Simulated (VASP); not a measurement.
# SrWO4 (I4_1/a) in VASP: further runs

The runs below take SrWO4 through single point, with PBEsol.

Everything below comes from runs of VASP 6.6.1. Logs are shortened: lines on timing, memory, paths and dates and some standing lists are left out, and cuts for length are marked.

**1. The cell of the first run**

The structure is tetragonal, space group I4_1/a (No. 88). Conventional cell: a = 5.315 Å, b = 5.315 Å, c = 11.508 Å, α = 90.00°, β = 90.00°, γ = 90.00°. Within 3.3 Å of Sr (site symmetry -4) lie 8 O at 2.49 to 2.52 Å. Within 2.4 Å of W (site symmetry -4) lie 4 O at 1.79 Å. O (site symmetry 1) has 1 W at 1.79 Å and 2 Sr at 2.49 to 2.52 Å within 2.6 Å.

**2. Single point, PBEsol (13.55 Å³/atom)**

Input file INCAR:

```
SYSTEM = SrWO4
PREC = Accurate ; ENCUT = 520
EDIFF = 1E-6 ; ISMEAR = 0
SIGMA = 0.02 ; LREAL = .FALSE.
LASPH = .TRUE. ; NELM = 80
ALGO = Normal ; ISIF = 2
LWAVE = .FALSE. ; LCHARG = .FALSE.
GGA = PS ; NBANDS = 60
```

Input file KPOINTS:

```
Automatic mesh
0
G
  6 6 6
  0 0 0
```

Input file POSCAR:

```
SrWO4
1.0
   -2.6574530551      2.6574530551      5.7540011791
    2.6574530551     -2.6574530551      5.7540011791
    2.6574530551      2.6574530551     -5.7540011791
Sr W O
2 2 8
Direct
    0.7500000000      0.2500000000      0.5000000000
    0.0000000000      0.0000000000      0.0000000000
    0.2500000000      0.7500000000      0.5000000000
    0.5000000000      0.5000000000      0.0000000000
    0.4332070859      0.8203584914      0.0818936303
    0.5703584914      0.9884648611      0.8871514055
    0.1013134556      0.6832070859      0.1128485945
    0.7384648611      0.3513134556      0.9181063697
    0.0115351389      0.8986865444      0.5818936303
    0.6486865444      0.5667929141      0.3871514055
    0.1796415086      0.2615351389      0.6128485945
    0.3167929141      0.4296415086      0.4181063697
```

Potentials or basis: VASP PAW PBE potentials, release 64 (Sr_sv, W_sv, O).

Command:

```bash
> cat potpaw_PBE.64/Sr_sv/POTCAR potpaw_PBE.64/W_sv/POTCAR potpaw_PBE.64/O/POTCAR > POTCAR
> mpirun -np 1 vasp_std > vasp.out
```

OUTCAR:

```text
SYSTEM = SrWO4
   PREC = Accurate
   ENCUT = 520
   EDIFF = 1E-6
   ISMEAR = 0
   LREAL = .FALSE.
   LASPH = .TRUE.
   NELM = 80
   ISIF = 2
   GGA = PS

 ion  position               nearest neighbor table
   1  0.750  0.250  0.500-   5 2.49   8 2.49  10 2.49  11 2.49   7 2.52   9 2.52   6 2.52  12 2.52
                             3 3.76   3 3.76   3 3.76   3 3.76   2 3.92   4 3.92   2 3.92   4 3.92
   2  0.000  0.000  0.000-   6 2.49   7 2.49   9 2.49  12 2.49  11 2.52   8 2.52  10 2.52   5 2.52
                             4 3.76   4 3.76   4 3.76   4 3.76   1 3.92   3 3.92   1 3.92   3 3.92
   3  0.250  0.750  0.500-   6 1.79   7 1.79   9 1.79  12 1.79   1 3.76   1 3.76   1 3.76   1 3.76
                             2 3.92   2 3.92   2 3.92   2 3.92
   4  0.500  0.500  0.000-  11 1.79   8 1.79  10 1.79   5 1.79   2 3.76   2 3.76   2 3.76   2 3.76
                             1 3.92   1 3.92   1 3.92   1 3.92
   5  0.433  0.820  0.082-   4 1.79   1 2.49   2 2.52
   6  0.570  0.988  0.887-   3 1.79   2 2.49   1 2.52
   7  0.101  0.683  0.113-   3 1.79   2 2.49   1 2.52
   8  0.738  0.351  0.918-   4 1.79   1 2.49   2 2.52
   9  0.012  0.899  0.582-   3 1.79   2 2.49   1 2.52
  10  0.649  0.567  0.387-   4 1.79   1 2.49   2 2.52
  11  0.180  0.262  0.613-   4 1.79   1 2.49   2 2.52
  12  0.317  0.430  0.418-   3 1.79   2 2.49   1 2.52

  LATTYP: Found a body centered tetragonal cell.
 ALAT       =     5.3149061102
 C/A-ratio  =     2.1652315431

  Lattice vectors:

 A1 = (  -2.6574530551,   2.6574530551,   5.7540011791)
 A2 = (   2.6574530551,  -2.6574530551,   5.7540011791)
 A3 = (   2.6574530551,   2.6574530551,  -5.7540011791)

Analysis of symmetry for initial positions (statically):
=====================================================================
 Subroutine PRICEL returns:
 Original cell was already a primitive cell.

 Routine SETGRP: Setting up the symmetry group for a
 body centered tetragonal supercell.

 Subroutine GETGRP returns: Found  8 space group operations
 (whereof  4 operations were pure point group operations)
 out of a pool of 16 trial point group operations.

The static configuration has the point symmetry S_4 .
 The point group associated with its full space group is C_4h.

Analysis of symmetry for dynamics (positions and initial velocities):
=====================================================================
[... 136 lines left out ...]
   NFREE  =      0    steps in history (QN), initial steepest desc. (CG)
   ISIF   =      2    stress and relaxation
   ISYM   =      2    0-nonsym 1-usesym 2-fastsym
   POTIM  = 0.5000    time-step for ionic-motion
   TEBEG  =    0.0;   TEEND  =   0.0 temperature during run
   PSTRESS=    0.0 pullay stress
   NELECT =      96.0000    total number of electrons
   NUPDOWN=      -1.0000    fix difference up-down
   EMIN   =  10.00;   EMAX   =-10.00  energy-range for DOS
   EFERMI =   0.00;   METHOD = LEGACY
   ISMEAR =     0;   SIGMA  =   0.02  broadening in eV -4-tet -1-fermi 0-gaus
   EFERMI_NEDOS =   21; number of points for ismear=-14 and -15
   IALGO  =     38    algorithm
   IMIX   =      4    mixing-type and parameters
     AMIX     =   0.40;   BMIX     =  1.00
     AMIX_MAG =   1.60;   BMIX_MAG =  1.00
  volume/ion in A,a.u.               =      13.55        91.41
  Fermi-wavevector in a.u.,A,eV,Ry     =   1.373551  2.595635 25.669336  1.886643
  Thomas-Fermi vector in A             =   2.499058
   LORBIT       =      0    0 simple, 1 ext, 2 COOP (PROOUT), +10 PAW based schemes
   GGA     = PS    functional components
   LHFCALC =     F    Hartree Fock is set to
   AEXX    =    0.0000 exact exchange contribution
   IVDW    =     0    specifies the selected vdW correction
   LEPSILON=     F    determine dielectric tensor
   LRPA    =     F    only Hartree local field effects (RPA)
 non-spin polarized calculation
 Gauss-broadening in eV      SIGMA  =   0.02
  energy-cutoff  :      520.00
  volume of cell :      162.54
 maximum number of plane-waves:      4402
 NGX is ok and might be reduce to    54
   NGX = 25   NGY = 25   NGZ = 25

 number of electron      96.0000005 magnetization

 Free energy of the ion-electron system (eV)
  ---------------------------------------------------
  ext. energy  EPLUGINS =         0.00000000
  ---------------------------------------------------
  free energy    TOTEN  =      -104.69984634 eV

  energy without entropy =     -104.69984634  energy(sigma->0) =     -104.69984634

 E-fermi :   2.0598     XC(G=0): -10.7426

 val. band max:        1.8620258795   @ k =   0.0000   0.0000   0.0000
 cond. band min:       6.2742544182   @ k =   0.0000   0.0000   0.0000
 fundamental gap:      4.4122285387
 Fermi energy:         2.0597804924

 k-point     1 :       0.0000    0.0000    0.0000
  band No.  band energies     occupation
      1     -71.5459      2.00000
      2     -71.5453      2.00000
      3     -35.9995      2.00000
      4     -35.9995      2.00000
      5     -35.9960      2.00000
      6     -35.9932      2.00000
[... 1501 lines left out ...]
     59       9.7911      0.00000
     60       9.9655      0.00000

 [... further k-points ...]
[... 5 lines left out ...]
  --------------------------------------------------------------------------------------
  -------------------------------------------------------------------------------------
  Total        7.4891151      7.4891151      7.2470125      0.0000002      0.0000000      0.0000000
  in kB       73.8210041     73.8210041     71.4345730      0.0000017      0.0000000      0.0000000
  external PRESSURE =      73.0255271 kB  Pullay stress =       0.0000000 kB

 VOLUME and BASIS-vectors are now :
 -----------------------------------------------------------------------------
  energy-cutoff  :      520.00
  volume of cell :      162.54
      direct lattice vectors                 reciprocal lattice vectors
    -2.657453055  2.657453055  5.754001179     0.000000000  0.188150078  0.086896054
     2.657453055 -2.657453055  5.754001179     0.188150078  0.000000000  0.086896054
     2.657453055  2.657453055 -5.754001179     0.188150078  0.188150078  0.000000000

 POSITION                                       TOTAL-FORCE (eV/Angst)
 -----------------------------------------------------------------------------------
     -0.00000      2.65745      2.87700         0.000000     -0.000000     -0.000000
      0.00000      0.00000      0.00000         0.000000     -0.000000     -0.000000
      2.65745     -0.00000      2.87700         0.000000     -0.000000     -0.000000
      0.00000      0.00000      5.75400         0.000000     -0.000000     -0.000000
      1.24647     -0.81121      6.74180         0.269656     -0.184489      0.225344
      3.46866      1.24647      3.86480         0.184489      0.269656      0.225344
      1.84624     -1.24647      3.86480        -0.184489     -0.269656      0.225344
      1.41099      3.46866      0.98780        -0.269656      0.184489      0.225344
      3.90392     -0.81121      1.88920         0.269656     -0.184489     -0.225344
      0.81121      1.24647      4.76620         0.184489      0.269656     -0.225344
      1.84624      1.41099     -0.98780        -0.184489     -0.269656     -0.225344
      1.41099      0.81121      1.88920        -0.269656      0.184489     -0.225344
 -----------------------------------------------------------------------------------
    total drift:                               -0.000000      0.000000      0.000000

  FREE ENERGIE OF THE ION-ELECTRON SYSTEM (eV)
  ---------------------------------------------------
  free  energy   TOTEN  =      -104.6998463409 eV

  energy  without entropy=     -104.6998463409  energy(sigma->0) =     -104.69984634
```

It took 11 min on 1 thread of Intel Xeon Platinum 8488C (Sapphire Rapids), shared host; peak memory 0.57 GiB.

Results:

```
Free energy            : -104.6998 eV
Pressure               : 7.3 GPa
Largest force          : 0.397 eV/Å
Band gap on the k mesh : 4.41 eV
```

Forces on the atoms (eV/Å):
```
Sr   0.000  0.000  0.000
Sr   0.000  0.000  0.000
W    0.000  0.000  0.000
W    0.000  0.000  0.000
O    0.270 -0.184  0.225
O    0.184  0.270  0.225
O   -0.184 -0.270  0.225
O   -0.270  0.184  0.225
O    0.270 -0.184 -0.225
O    0.184  0.270 -0.225
O   -0.184 -0.270 -0.225
O   -0.270  0.184 -0.225
```

Levels at points of the mesh, in eV from the valence-band top:
| k point | band 45 | band 46 | band 47 | band 48 | band 49 | band 50 | band 51 | band 52 |
| --- | --- | --- | --- | --- | --- | --- | --- | --- |
| (0.00, 0.00, 0.00) | -0.69 | -0.39 | 0.00 | 0.00 | 4.41 | 4.73 | 5.03 | 5.04 |
| (0.50, 0.00, 0.00) | -0.58 | -0.51 | -0.25 | -0.20 | 4.73 | 4.80 | 4.81 | 5.03 |
| (0.50, 0.50, 0.00) | -0.51 | -0.51 | -0.40 | -0.40 | 4.56 | 4.56 | 5.02 | 5.02 |
| (0.50, 0.50, 0.50) | -0.41 | -0.41 | -0.05 | -0.05 | 4.49 | 4.49 | 4.79 | 4.79 |

Caveat: the cell stands under pressure; the PAW data sets were made with another functional, which shifts forces and pressure a little; spin-orbit coupling is left out, which moves the levels of the heavy elements. A k mesh can miss the band edges.

**3. Single point, PBEsol (13.98 Å³/atom)**

This run uses another cell than the first one, of 13.98 Å³/atom.

Input file INCAR:

```
SYSTEM = SrWO4
ALGO = Normal
EDIFF = 1E-6
ENCUT = 520
GGA = PS
ISIF = 2
ISMEAR = 0
LASPH = .TRUE.
LCHARG = .TRUE.
LELF = .TRUE.
LREAL = .FALSE.
LVHAR = .TRUE.
LWAVE = .FALSE.
NBANDS = 60
NELM = 100
PREC = Accurate
SIGMA = 0.02
```

Input file KPOINTS:

```
k-points
0
G
  6 6 6
  0 0 0
```

Input file POSCAR:

```
SrWO4
1.0
   -2.6798902129      2.6798902129      5.8386309422
    2.6798902129     -2.6798902129      5.8386309422
    2.6798902129      2.6798902129     -5.8386309422
Sr W O
2 2 8
Direct
    0.7500000000      0.2500000000      0.5000000000
    0.0000000000      0.0000000000      0.0000000000
    0.2500000000      0.7500000000      0.5000000000
    0.5000000000      0.5000000000      0.0000000000
    0.4366936497      0.8198672686      0.0873455657
    0.5698672686      0.9825217029      0.8831736189
    0.0993480840      0.6866936497      0.1168263811
    0.7325217029      0.3493480840      0.9126544343
    0.0174782971      0.9006519160      0.5873455657
    0.6506519160      0.5633063503      0.3831736189
    0.1801327314      0.2674782971      0.6168263811
    0.3133063503      0.4301327314      0.4126544343
```

Potentials or basis: VASP PAW PBE potentials, release 64 (Sr_sv, W_sv, O).

Command:

```bash
> cat potpaw_PBE.64/Sr_sv/POTCAR potpaw_PBE.64/W_sv/POTCAR potpaw_PBE.64/O/POTCAR > POTCAR
> mpirun -np 1 vasp_std > vasp.out
```

It took 10 min on 1 thread of Intel Xeon Platinum 8488C (Sapphire Rapids), shared host; peak memory 0.57 GiB.

The run converged. Its results:

```
Free energy            : -104.8405 eV
Pressure               : 4.4 GPa
Largest force          : 0.397 eV/Å
Band gap on the k mesh : 4.42 eV
```

Forces on the atoms (eV/Å):
```
Sr   0.000  0.000  0.000
Sr   0.000  0.000  0.000
W    0.000  0.000  0.000
W    0.000  0.000  0.000
O    0.275 -0.179  0.224
O    0.179  0.275  0.224
O   -0.179 -0.275  0.224
O   -0.275  0.179  0.224
O    0.275 -0.179 -0.224
O    0.179  0.275 -0.224
O   -0.179 -0.275 -0.224
O   -0.275  0.179 -0.224
```

Stress tensor (GPa, compression positive):
```
4.50 0.00 0.00
0.00 4.50 0.00
0.00 0.00 4.26
```

Levels at points of the mesh, in eV from the valence-band top:
| k point | band 46 | band 47 | band 48 | band 49 | band 50 | band 51 |
| --- | --- | --- | --- | --- | --- | --- |
| (0.00, 0.00, 0.00) | -0.36 | 0.00 | 0.00 | 4.42 | 4.76 | 5.05 |
| (0.50, 0.00, 0.00) | -0.50 | -0.25 | -0.20 | 4.75 | 4.83 | 4.86 |
| (0.50, 0.50, 0.00) | -0.48 | -0.40 | -0.40 | 4.59 | 4.59 | 5.07 |
| (0.50, 0.50, 0.50) | -0.39 | -0.06 | -0.06 | 4.51 | 4.51 | 4.80 |

Caveat: the cell stands under pressure; the PAW data sets were made with another functional, which shifts forces and pressure a little; spin-orbit coupling is left out, which moves the levels of the heavy elements. A k mesh can miss the band edges.
